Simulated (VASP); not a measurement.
# GaNi (Pm-3m) in VASP: notebook

The runs below take GaNi through single point, with r2SCAN.

Everything below comes from runs of VASP 6.6.1. Logs are shortened: lines on timing, memory, paths and dates and some standing lists are left out, and cuts for length are marked.

### Step 1. The cell of the first run

It takes space group Pm-3m (No. 221, cubic). Conventional cell: a = 2.849 Å, b = 2.849 Å, c = 2.849 Å, α = 90.00°, β = 90.00°, γ = 90.00°. Within 3.3 Å of Ga (site symmetry m-3m) lie 8 Ni at 2.47 Å and 6 Ga at 2.85 Å. Ni (site symmetry m-3m) has 8 Ga at 2.47 Å and 6 Ni at 2.85 Å within 3.3 Å.

### Step 2. Single point, r2SCAN (volume scaled by 0.97)

The input, POSCAR:

```
GaNi
1.0
    2.8487959745      0.0000000000      0.0000000000
    0.0000000000      2.8487959745      0.0000000000
    0.0000000000      0.0000000000      2.8487959745
Ga Ni
1 1
Direct
    0.0000000000      0.0000000000      0.0000000000
    0.5000000000      0.5000000000      0.5000000000
```

The input, INCAR.step1:

```
ALGO     = Normal         # electronic algorithm
EDIFF    = 1E-4           # SCF threshold, eV
ENCUT    = 520            # plane-wave cutoff, eV
GGA      = PE             # functional
ISMEAR   = 0              # smearing method
LASPH    = T              # aspherical terms in the spheres
LCHARG   = F              # write CHGCAR
LREAL    = F              # projectors in reciprocal space
LWAVE    = T              # write WAVECAR
NBANDS   = 18             # bands
NELM     = 80             # most SCF steps
PREC     = Accurate       # precision mode
SIGMA    = 0.1            # smearing width, eV
```

The input, INCAR.step2:

```
ALGO     = Normal         # electronic algorithm
EDIFF    = 1E-6           # SCF threshold, eV
ENCUT    = 520            # plane-wave cutoff, eV
ISIF     = 2              # what is computed and relaxed
ISMEAR   = 0              # smearing method
ISTART   = 1            
LASPH    = T              # aspherical terms in the spheres
LCHARG   = F              # write CHGCAR
LMIXTAU  = T            
LREAL    = F              # projectors in reciprocal space
LWAVE    = F              # write WAVECAR
METAGGA  = R2SCAN         # meta-GGA
NBANDS   = 18             # bands
NELM     = 80             # most SCF steps
PREC     = Accurate       # precision mode
SIGMA    = 0.1            # smearing width, eV
```

The input, KPOINTS:

```
k-points
0
Gamma
  14 14 14
```

Potentials or basis: VASP PAW PBE potentials, release 64 (Ga_d, Ni).

Run with:

```
$ cat potpaw_PBE.64/Ga_d/POTCAR potpaw_PBE.64/Ni/POTCAR > POTCAR
$ cp INCAR.step1 INCAR
$ mpirun -np 1 vasp_std > vasp.out
$ cp INCAR.step2 INCAR
$ mpirun -np 1 vasp_std > vasp.out
```

OUTCAR:

```text
EDIFF = 1E-6
   ENCUT = 520
   ISIF = 2
   ISMEAR = 0
   ISTART = 1
   LASPH = T
   LREAL = F
   METAGGA = R2SCAN
   NELM = 80
   PREC = Accurate

 ion  position               nearest neighbor table
   1  0.000  0.000  0.000-   2 2.47   2 2.47   2 2.47   2 2.47   2 2.47   2 2.47   2 2.47   2 2.47

   2  0.500  0.500  0.500-   1 2.47   1 2.47   1 2.47   1 2.47   1 2.47   1 2.47   1 2.47   1 2.47

  LATTYP: Found a simple cubic cell.
 ALAT       =     2.8487959745

  Lattice vectors:

 A1 = (   2.8487959745,   0.0000000000,   0.0000000000)
 A2 = (   0.0000000000,   2.8487959745,   0.0000000000)
 A3 = (   0.0000000000,   0.0000000000,   2.8487959745)

Analysis of symmetry for initial positions (statically):
=====================================================================
 Subroutine PRICEL returns:
 Original cell was already a primitive cell.

 Routine SETGRP: Setting up the symmetry group for a
 simple cubic supercell.

 Subroutine GETGRP returns: Found 48 space group operations
 (whereof 48 operations were pure point group operations)
 out of a pool of 48 trial point group operations.

The static configuration has the point symmetry O_h .

Analysis of symmetry for dynamics (positions and initial velocities):
=====================================================================
 Subroutine PRICEL returns:
 Original cell was already a primitive cell.

 Routine SETGRP: Setting up the symmetry group for a
 simple cubic supercell.

 Subroutine GETGRP returns: Found 48 space group operations
 (whereof 48 operations were pure point group operations)
 out of a pool of 48 trial point group operations.

The dynamic configuration has the point symmetry O_h .

 Subroutine INISYM returns: Found 48 space group operations
 (whereof 48 operations are pure point group operations),
 and found     1 'primitive' translations

----------------------------------------------------------------------------------------

                                     Primitive cell

  volume of cell :      23.1198

  direct lattice vectors                    reciprocal lattice vectors
     2.848795975  0.000000000  0.000000000     0.351025489  0.000000000  0.000000000
     0.000000000  2.848795975  0.000000000     0.000000000  0.351025489  0.000000000
     0.000000000  0.000000000  2.848795975     0.000000000  0.000000000  0.351025489

[... 74 lines left out ...]
   PREC   = accura    normal or accurate (medium, high low for compatibility)
   ISTART =      1    job   : 0-new  1-cont  2-samecut
   ICHARG =      0    charge: 1-file 2-atom 10-const
   ISPIN  =      1    spin polarized calculation?
   LNONCOLLINEAR =      F non collinear calculations
   LSORBIT =      F    spin-orbit coupling
   LASPH  =      T    aspherical Exc in radial PAW
   ENCUT  =  520.0 eV  38.22 Ry    6.18 a.u.   5.30  5.30  5.30*2*pi/ulx,y,z
   NELM   =     80;   NELMIN=  2; NELMDL=  0     # of ELM steps
   EDIFF  = 0.1E-05   stopping-criterion for ELM
   LREAL  =      F    real-space projection
   EDIFFG = 0.1E-04   stopping-criterion for IOM
   NSW    =      0    number of steps for IOM
   IBRION =     -1    ionic relax: 0-MD 1-quasi-New 2-CG
   NFREE  =      0    steps in history (QN), initial steepest desc. (CG)
   ISIF   =      2    stress and relaxation
   ISYM   =      2    0-nonsym 1-usesym 2-fastsym
   POTIM  = 0.5000    time-step for ionic-motion
   TEBEG  =    0.0;   TEEND  =   0.0 temperature during run
   PSTRESS=    0.0 pullay stress
   NELECT =      23.0000    total number of electrons
   NUPDOWN=      -1.0000    fix difference up-down
   EMIN   =  10.00;   EMAX   =-10.00  energy-range for DOS
   EFERMI =   0.00;   METHOD = LEGACY
   ISMEAR =     0;   SIGMA  =   0.10  broadening in eV -4-tet -1-fermi 0-gaus
   EFERMI_NEDOS =   21; number of points for ismear=-14 and -15
   IALGO  =     38    algorithm
   IMIX   =      4    mixing-type and parameters
     AMIX     =   0.40;   BMIX     =  1.00
     AMIX_MAG =   1.60;   BMIX_MAG =  1.00
  volume/ion in A,a.u.               =      11.56        78.01
  Fermi-wavevector in a.u.,A,eV,Ry     =   1.634266  3.088315 36.338788  2.670826
  Thomas-Fermi vector in A             =   2.725934
   LORBIT       =      0    0 simple, 1 ext, 2 COOP (PROOUT), +10 PAW based schemes
   METAGGA = R2SCAN    functional components
   LHFCALC =     F    Hartree Fock is set to
   AEXX    =    0.0000 exact exchange contribution
   IVDW    =     0    specifies the selected vdW correction
   LEPSILON=     F    determine dielectric tensor
   LRPA    =     F    only Hartree local field effects (RPA)
 non-spin polarized calculation
 Gauss-broadening in eV      SIGMA  =   0.10
  energy-cutoff  :      520.00
  volume of cell :       23.12
 maximum number of plane-waves:       640
 NGX is ok and might be reduce to    24
   NGX = 11   NGY = 11   NGZ = 11

 number of electron      23.0000010 magnetization

 Free energy of the ion-electron system (eV)
  ---------------------------------------------------
  ext. energy  EPLUGINS =         0.00000000
  ---------------------------------------------------
  free energy    TOTEN  =       -24.12911705 eV

  energy without entropy =      -24.12535542  energy(sigma->0) =      -24.12723624

 E-fermi :   9.8687     XC(G=0): -14.6915

 val. band max:        9.7706461495   @ k =   0.4286   0.4286   0.2143
 cond. band min:       9.8731464006   @ k =   0.4286   0.3571   0.2143
 fundamental gap:      0.1025002511
 Fermi energy:         9.8686791330

 k-point     1 :       0.0000    0.0000    0.0000
  band No.  band energies     occupation
      1      -6.0533      2.00000
      2      -6.0533      2.00000
      3      -5.6591      2.00000
      4      -5.6591      2.00000
      5      -5.6591      2.00000
      6      -3.2624      2.00000
[... 481 lines left out ...]
      5      -5.6950      2.00000
      6       0.1346      2.00000
[... 10 lines left out ...]
     17      26.3573      0.00000
     18      27.3554      0.00000

 [... further k-points ...]
[... 5 lines left out ...]
  --------------------------------------------------------------------------------------
  -------------------------------------------------------------------------------------
  Total        0.8715578      0.8715578      0.8715578      0.0000000      0.0000000     -0.0000000
  in kB       60.3980269     60.3980269     60.3980269      0.0000000      0.0000000     -0.0000000
  external PRESSURE =      60.3980269 kB  Pullay stress =       0.0000000 kB

 VOLUME and BASIS-vectors are now :
 -----------------------------------------------------------------------------
  energy-cutoff  :      520.00
  volume of cell :       23.12
      direct lattice vectors                 reciprocal lattice vectors
     2.848795975  0.000000000  0.000000000     0.351025489  0.000000000  0.000000000
     0.000000000  2.848795975  0.000000000     0.000000000  0.351025489  0.000000000
     0.000000000  0.000000000  2.848795975     0.000000000  0.000000000  0.351025489

 POSITION                                       TOTAL-FORCE (eV/Angst)
 -----------------------------------------------------------------------------------
      0.00000      0.00000      0.00000         0.000000      0.000000      0.000000
      1.42440      1.42440      1.42440         0.000000      0.000000      0.000000
 -----------------------------------------------------------------------------------
    total drift:                                0.000000      0.000000     -0.000000

  FREE ENERGIE OF THE ION-ELECTRON SYSTEM (eV)
  ---------------------------------------------------
  free  energy   TOTEN  =       -24.1291170507 eV

  energy  without entropy=      -24.1253554228  energy(sigma->0) =      -24.12723624
```

OSZICAR.step1:

```text
N       E                     dE             d eps       ncg     rms          rms(c)
DAV:   1     0.947173159073E+02    0.94717E+02   -0.11440E+04  4996   0.232E+03
DAV:   2    -0.451980694001E+01   -0.99237E+02   -0.95661E+02  4358   0.312E+02
DAV:   3    -0.983317765340E+01   -0.53134E+01   -0.52646E+01  4644   0.742E+01
DAV:   4    -0.989892723857E+01   -0.65750E-01   -0.65718E-01  5190   0.814E+00
DAV:   5    -0.990060570580E+01   -0.16785E-02   -0.16784E-02  5154   0.118E+00    0.937E+00
DAV:   6    -0.104077069245E+02   -0.50710E+00   -0.15743E+01  4676   0.530E+01    0.995E+00
DAV:   7    -0.905758985786E+01    0.13501E+01   -0.49096E+00  4674   0.372E+01    0.170E+00
DAV:   8    -0.904277583565E+01    0.14814E-01   -0.11794E-01  5562   0.348E+00    0.817E-01
DAV:   9    -0.903491969127E+01    0.78561E-02   -0.21832E-02  4812   0.223E+00    0.972E-02
DAV:  10    -0.903467743865E+01    0.24225E-03   -0.89245E-04  5982   0.364E-01    0.495E-02
DAV:  11    -0.903467058834E+01    0.68503E-05   -0.46436E-05  2640   0.994E-02
   1 F= -.90346706E+01 E0= -.90326156E+01  d E =-.410990E-02
```

Run time: 94 s. Hardware: 1 thread of Intel Xeon Platinum 8259CL at 2.50GHz (Skylake/Cascade Lake), shared host; peak memory 0.18 GiB.

Results:

```yaml
Free_energy: -24.1291 eV
Pressure: 6.0 GPa
```

Levels at points of the mesh, in eV from the Fermi level:
| k point | band 10 | band 11 | band 12 | band 13 | band 14 | band 15 |
| --- | --- | --- | --- | --- | --- | --- |
| (0.00, 0.00, 0.00) | -1.53 | -1.53 | 5.37 | 5.37 | 5.37 | 11.05 |
| (0.50, 0.00, 0.00) | -2.45 | -1.53 | -0.69 | 11.11 | 11.11 | 12.13 |
| (0.50, 0.50, 0.00) | -1.98 | -1.98 | -1.06 | 1.76 | 2.61 | 12.58 |
| (0.50, 0.50, 0.50) | -1.03 | 1.17 | 3.63 | 3.63 | 3.63 | 4.34 |

Caveat: the PAW data sets were made with another functional, which shifts forces and pressure a little. Spin polarisation is off, so any magnetic state and its effect on volume and gap are missing.

(Part 1 of 2 ends here.)
